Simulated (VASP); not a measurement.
# HgPd (P4/mmm) in VASP: single point with PBEsol

Aim: the single point of HgPd with PBEsol.

All numbers are computed with VASP 6.6.1; they aren't measurements. Logs are shortened: lines on timing, memory, paths and dates and some standing lists are left out, and cuts for length are marked.

**1. The cell of the first run**

It takes space group P4/mmm (No. 123, tetragonal). Conventional cell: a = 3.009 Å, b = 3.009 Å, c = 3.742 Å, α = 90.00°, β = 90.00°, γ = 90.00°. Hg (site symmetry 4/mmm) has 8 Pd at 2.83 Å and 6 Hg at 3.01 to 3.74 Å within 3.8 Å. Pd (site symmetry 4/mmm) has 8 Hg at 2.83 Å and 6 Pd at 3.01 to 3.74 Å within 3.8 Å.

**2. Single point, PBEsol**

Input file POSCAR:

```
HgPd
1.0
    3.0094656542      0.0000000000      0.0000000000
    0.0000000000      3.0094656542      0.0000000000
    0.0000000000      0.0000000000      3.7423598086
Hg Pd
1 1
Direct
    0.0000000000      0.0000000000      0.0000000000
    0.5000000000      0.5000000000      0.5000000000
```

Input file INCAR.step1:

```
  PREC = Accurate
  ENCUT = 520
  EDIFF = 1E-6
  ISMEAR = 0
  SIGMA = 0.1
  LREAL = False
  LASPH = True
  NELM = 100
  ALGO = Fast
  ISIF = 2
  LWAVE = False
  LCHARG = True
  LMAXMIX = 4
  GGA = PS
  NBANDS = 18
```

Input file KPOINTS.step1:

```
Automatic mesh
0
Gamma
  14 14 12
```

Input file INCAR.step2:

```
  PREC = Accurate
  ENCUT = 520
  EDIFF = 1E-6
  ISMEAR = -5
  SIGMA = 0.1
  LREAL = False
  LASPH = True
  NELM = 100
  ALGO = Fast
  ISIF = 2
  LWAVE = False
  LCHARG = False
  LMAXMIX = 4
  GGA = PS
  LORBIT = 11
  NEDOS = 1001
  ICHARG = 11
```

Input file KPOINTS.step2:

```
Automatic mesh
0
Gamma
  21 21 18
```

Potentials or basis: VASP PAW PBE potentials, release 64 (Hg, Pd).

Launch:

```console
cat potpaw_PBE.64/Hg/POTCAR potpaw_PBE.64/Pd/POTCAR > POTCAR
cp INCAR.step1 INCAR
cp KPOINTS.step1 KPOINTS
mpirun -np 1 vasp_std > vasp.out
cp INCAR.step2 INCAR
cp KPOINTS.step2 KPOINTS
mpirun -np 1 vasp_std > vasp.out
```

OUTCAR:

```text
PREC = Accurate
   ENCUT = 520
   EDIFF = 1E-6
   ISMEAR = -5
   LREAL = False
   LASPH = True
   NELM = 100
   ISIF = 2
   GGA = PS
   LORBIT = 11
   ICHARG = 11

 ion  position               nearest neighbor table
   1  0.000  0.000  0.000-   2 2.83   2 2.83   2 2.83   2 2.83   2 2.83   2 2.83   2 2.83   2 2.83

   2  0.500  0.500  0.500-   1 2.83   1 2.83   1 2.83   1 2.83   1 2.83   1 2.83   1 2.83   1 2.83

  LATTYP: Found a simple tetragonal cell.
 ALAT       =     3.0094656542
 C/A-ratio  =     1.2435296623

  Lattice vectors:

 A1 = (   3.0094656542,   0.0000000000,   0.0000000000)
 A2 = (   0.0000000000,   3.0094656542,   0.0000000000)
 A3 = (   0.0000000000,   0.0000000000,   3.7423598086)

Analysis of symmetry for initial positions (statically):
=====================================================================
 Subroutine PRICEL returns:
 Original cell was already a primitive cell.

 Routine SETGRP: Setting up the symmetry group for a
 simple tetragonal supercell.

 Subroutine GETGRP returns: Found 16 space group operations
 (whereof 16 operations were pure point group operations)
 out of a pool of 16 trial point group operations.

The static configuration has the point symmetry D_4h.

Analysis of symmetry for dynamics (positions and initial velocities):
=====================================================================
 Subroutine PRICEL returns:
 Original cell was already a primitive cell.

 Routine SETGRP: Setting up the symmetry group for a
 simple tetragonal supercell.

 Subroutine GETGRP returns: Found 16 space group operations
 (whereof 16 operations were pure point group operations)
 out of a pool of 16 trial point group operations.

The dynamic configuration has the point symmetry D_4h.

 Subroutine INISYM returns: Found 16 space group operations
 (whereof 16 operations are pure point group operations),
 and found     1 'primitive' translations

----------------------------------------------------------------------------------------

                                     Primitive cell

  volume of cell :      33.8941

  direct lattice vectors                    reciprocal lattice vectors
     3.009465654  0.000000000  0.000000000     0.332284902  0.000000000  0.000000000
     0.000000000  3.009465654  0.000000000     0.000000000  0.332284902  0.000000000
     0.000000000  0.000000000  3.742359809     0.000000000  0.000000000  0.267211078

  length of vectors
     3.009465654  3.009465654  3.742359809     0.332284902  0.332284902  0.267211078

  position of ions in fractional coordinates (direct lattice)
     0.000000000  0.000000000  0.000000000
     0.500000000  0.500000000  0.500000000

  ion indices of the primitive-cell ions
   primitive index   ion index
                 1           1
                 2           2

----------------------------------------------------------------------------------------

 KPOINTS: Automatic mesh

Automatic generation of k-mesh.
 Grid dimensions read from file:
 generate k-points for:   21   21   18

 Generating k-lattice:

  Cartesian coordinates                     Fractional coordinates (reciprocal lattice)
     0.015823091  0.000000000  0.000000000     0.047619048  0.000000000  0.000000000
     0.000000000  0.015823091  0.000000000     0.000000000  0.047619048  0.000000000
     0.000000000  0.000000000  0.014845060     0.000000000  0.000000000  0.055555556

  Length of vectors
     0.015823091  0.015823091  0.014845060

  Shift w.r.t. Gamma in fractional coordinates (k-lattice)
     0.000000000  0.000000000  0.000000000

 TETIRR: Found  11889 inequivalent tetrahedra from    47628

 Subroutine IBZKPT returns following result:
 ===========================================

 Found    660 irreducible k-points:

 Following reciprocal coordinates:
            Coordinates               Weight
  0.000000  0.000000  0.000000      1.000000
  0.047619  0.000000  0.000000      4.000000
  0.095238  0.000000  0.000000      4.000000
  0.142857  0.000000  0.000000      4.000000
  0.190476  0.000000  0.000000      4.000000
  0.238095  0.000000  0.000000      4.000000
[... 16 lines left out ...]
  0.142857  0.095238  0.000000      8.000000
  0.190476  0.095238  0.000000      8.000000
 [... further k-points ...]
   k-points           NKPTS =    660   k-points in BZ     NKDIM =    660   number of bands    NBANDS=     15
   number of dos      NEDOS =   1001   number of ions     NIONS =      2
   total plane-waves  NPLWV =  16128
   dimension x,y,z NGX =    24 NGY =   24 NGZ =   28
   dimension x,y,z NGXF=    48 NGYF=   48 NGZF=   56
   ions per type =               1   1
   NGX,Y,Z   is equivalent  to a cutoff of  13.26, 13.26, 12.44 a.u.
   NGXF,Y,Z  is equivalent  to a cutoff of  26.52, 26.52, 24.88 a.u.
 SYSTEM =  unknown system
   PREC   = accura    normal or accurate (medium, high low for compatibility)
   ISTART =      0    job   : 0-new  1-cont  2-samecut
   ICHARG =     11    charge: 1-file 2-atom 10-const
   ISPIN  =      1    spin polarized calculation?
   LNONCOLLINEAR =      F non collinear calculations
   LSORBIT =      F    spin-orbit coupling
   LASPH  =      T    aspherical Exc in radial PAW
   ENCUT  =  520.0 eV  38.22 Ry    6.18 a.u.   5.60  5.60  6.96*2*pi/ulx,y,z
   NELM   =    100;   NELMIN=  2; NELMDL=  0     # of ELM steps
   EDIFF  = 0.1E-05   stopping-criterion for ELM
   LREAL  =      F    real-space projection
   EDIFFG = 0.1E-04   stopping-criterion for IOM
   NSW    =      0    number of steps for IOM
   IBRION =     -1    ionic relax: 0-MD 1-quasi-New 2-CG
   NFREE  =      0    steps in history (QN), initial steepest desc. (CG)
   ISIF   =      2    stress and relaxation
   ISYM   =      2    0-nonsym 1-usesym 2-fastsym
   POTIM  = 0.5000    time-step for ionic-motion
   TEBEG  =    0.0;   TEEND  =   0.0 temperature during run
   PSTRESS=    0.0 pullay stress
   NELECT =      22.0000    total number of electrons
   NUPDOWN=      -1.0000    fix difference up-down
   EMIN   =  10.00;   EMAX   =-10.00  energy-range for DOS
   EFERMI =   0.00;   METHOD = LEGACY
   ISMEAR =    -5;   SIGMA  =   0.10  broadening in eV -4-tet -1-fermi 0-gaus
   EFERMI_NEDOS =   21; number of points for ismear=-14 and -15
   IALGO  =     68    algorithm
   IMIX   =      4    mixing-type and parameters
     AMIX     =   0.40;   BMIX     =  1.00
     AMIX_MAG =   1.60;   BMIX_MAG =  1.00
  volume/ion in A,a.u.               =      16.95       114.36
  Fermi-wavevector in a.u.,A,eV,Ry     =   1.417450  2.678591 27.336326  2.009163
  Thomas-Fermi vector in A             =   2.538678
   LORBIT       =     11    0 simple, 1 ext, 2 COOP (PROOUT), +10 PAW based schemes
   GGA     = PS    functional components
   LHFCALC =     F    Hartree Fock is set to
   AEXX    =    0.0000 exact exchange contribution
   IVDW    =     0    specifies the selected vdW correction
   LEPSILON=     F    determine dielectric tensor
   LRPA    =     F    only Hartree local field effects (RPA)
 non-spin polarized calculation
 RMM-DIIS sequential band-by-band and
 Fermi weights with tetrahedron method with Bloechl corrections
  energy-cutoff  :      520.00
  volume of cell :       33.89
 maximum number of plane-waves:       930
 NGX is ok and might be reduce to    24

 number of electron      21.9999999 magnetization

 Free energy of the ion-electron system (eV)
  ---------------------------------------------------
  ext. energy  EPLUGINS =         0.00000000
  ---------------------------------------------------
  free energy    TOTEN  =        -6.98273710 eV

  energy without entropy =       -6.98273710  energy(sigma->0) =       -6.98273710

 E-fermi :   6.7744     XC(G=0): -12.7329

 val. band max:        6.8185407911   @ k =   0.4762   0.4762   0.0556
 cond. band min:       6.7571139345   @ k =   0.4762   0.0952   0.3889
 fundamental gap:     -0.0614268566
 Fermi energy:         6.7743807167

 k-point     1 :       0.0000    0.0000    0.0000
  band No.  band energies     occupation
      1      -3.0309      2.00000
      2      -1.8215      2.00000
      3      -1.4945      2.00000
      4      -0.1850      2.00000
      5      -0.1850      2.00000
      6       0.3333      2.00000
      7       3.3776      2.00000
      8       4.0260      2.00000
      9       5.2853      2.00000
     10       5.2853      2.00000
     11       5.4482      2.00000
     12       9.1645      0.00000
     13      14.9421      0.00000
     14      15.1336      0.00000
     15      15.1336      0.00000

 k-point     2 :       0.0476    0.0000    0.0000
  band No.  band energies     occupation
      1      -2.9833      2.00000
      2      -1.7997      2.00000
      3      -1.4775      2.00000
      4      -0.2012      2.00000
      5      -0.1779      2.00000
      6       0.3185      2.00000
      7       3.3921      2.00000
      8       4.0263      2.00000
      9       5.1986      2.00000
     10       5.2761      2.00000
     11       5.4187      2.00000
     12       9.3098      0.00000
     13      14.4322      0.00000
     14      15.2250      0.00000
     15      15.3603      0.00000

 k-point     3 :       0.0952    0.0000    0.0000
  band No.  band energies     occupation
      1      -2.8440      2.00000
      2      -1.7345      2.00000
      3      -1.4262      2.00000
      4      -0.2481      2.00000
      5      -0.1571      2.00000
      6       0.2760      2.00000
      7       3.4298      2.00000
      8       4.0311      2.00000
      9       4.9734      2.00000
     10       5.2492      2.00000
     11       5.3348      2.00000
     12       9.7103      0.00000
     13      13.5701      0.00000
     14      15.4846      0.00000
     15      15.4943      0.00000

 k-point     4 :       0.1429    0.0000    0.0000
  band No.  band energies     occupation
      1      -2.6251      2.00000
      2      -1.6243      2.00000
      3      -1.3390      2.00000
      4      -0.3210      2.00000
      5      -0.1242      2.00000
      6       0.2099      2.00000
      7       3.4728      2.00000
      8       4.0531      2.00000
      9       4.6771      2.00000
     10       5.2066      2.00000
     11       5.2086      2.00000
     12      10.2968      0.00000
     13      12.5378      0.00000
     14      15.5282      0.00000
     15      15.9275      0.00000
[... 307 lines left out ...]
 k-point    22 :       0.0952    0.0952    0.0000
  band No.  band energies     occupation
      1      -2.6544      2.00000
      2      -1.6485      2.00000
      3      -1.3672      2.00000
      4      -0.2842      2.00000
      5      -0.1694      2.00000
      6       0.2160      2.00000
      7       3.4969      2.00000
      8       4.0342      2.00000
      9       4.7239      2.00000
     10       5.2213      2.00000
     11       5.2563      2.00000
     12      10.1614      0.00000
     13      13.5268      0.00000
     14      14.3735      0.00000
     15      15.9076      0.00000

 k-point    23 :       0.1429    0.0952    0.0000
  band No.  band energies     occupation
      1      -2.4323      2.00000
      2      -1.5405      2.00000
      3      -1.2917      2.00000
      4      -0.3493      2.00000
      5      -0.1598      2.00000
      6       0.1485      2.00000
      7       3.5580      2.00000
      8       4.0533      2.00000
      9       4.4995      2.00000
     10       5.0967      2.00000
     11       5.2308      2.00000
     12      10.6719      0.00000
     13      12.7707      0.00000
     14      14.3772      0.00000
     15      16.0290      0.00000

 k-point    24 :       0.1905    0.0952    0.0000
  band No.  band energies     occupation
      1      -2.1582      2.00000
      2      -1.3856      2.00000
      3      -1.1774      2.00000
      4      -0.4394      2.00000
      5      -0.1393      2.00000
      6       0.0682      2.00000
      7       3.6012      2.00000
      8       4.1065      2.00000
      9       4.2640      2.00000
     10       4.9496      2.00000
     11       5.1845      2.00000
     12      11.3177      0.00000
     13      11.7053      0.00000
     14      14.6603      0.00000
     15      16.2114      0.00000

 [... further k-points ...]

------------------------ aborting loop because EDIFF is reached ----------------------------------------

  FORCE on cell =-STRESS in cart. coord.  units (eV):
  Direction    XX          YY          ZZ          XY          YZ          ZX
  --------------------------------------------------------------------------------------
  -------------------------------------------------------------------------------------
  Total        0.2674934      0.2674934      0.2673369      0.0000000      0.0000000      0.0000000
  in kB       12.6444328     12.6444328     12.6370354      0.0000000      0.0000000      0.0000000
  external PRESSURE =      12.6419670 kB  Pullay stress =       0.0000000 kB

 VOLUME and BASIS-vectors are now :
 -----------------------------------------------------------------------------
  energy-cutoff  :      520.00
  volume of cell :       33.89
      direct lattice vectors                 reciprocal lattice vectors
     3.009465654  0.000000000  0.000000000     0.332284902  0.000000000  0.000000000
     0.000000000  3.009465654  0.000000000     0.000000000  0.332284902  0.000000000
     0.000000000  0.000000000  3.742359809     0.000000000  0.000000000  0.267211078

 POSITION                                       TOTAL-FORCE (eV/Angst)
 -----------------------------------------------------------------------------------
      0.00000      0.00000      0.00000         0.000000      0.000000      0.000000
      1.50473      1.50473      1.87118         0.000000      0.000000      0.000000
 -----------------------------------------------------------------------------------
    total drift:                                0.000000      0.000000     -0.000000

  FREE ENERGIE OF THE ION-ELECTRON SYSTEM (eV)
  ---------------------------------------------------
  free  energy   TOTEN  =        -6.9827371011 eV

  energy  without entropy=       -6.9827371011  energy(sigma->0) =       -6.98273710

 total charge

# of ion       s       p       d       tot
------------------------------------------
    1        0.758   0.477   9.330  10.565
    2        0.383   0.395   8.617   9.395
--------------------------------------------------
tot          1.141   0.872  17.946  19.959
```

Run time: 76 s. Hardware: 1 thread of Intel Xeon 6975P-C (Granite Rapids), shared host; peak memory 0.48 GiB.

What came out:

| Item | Value |
| --- | --- |
| Valence electrons inside the program's atomic spheres | Hg 10.56; Pd 9.39 |

Caveat: the PAW data sets were made with another functional, which shifts forces and pressure a little; spin-orbit coupling is left out, which moves the levels of the heavy elements; tetrahedron occupations give inexact forces and stress in metals.
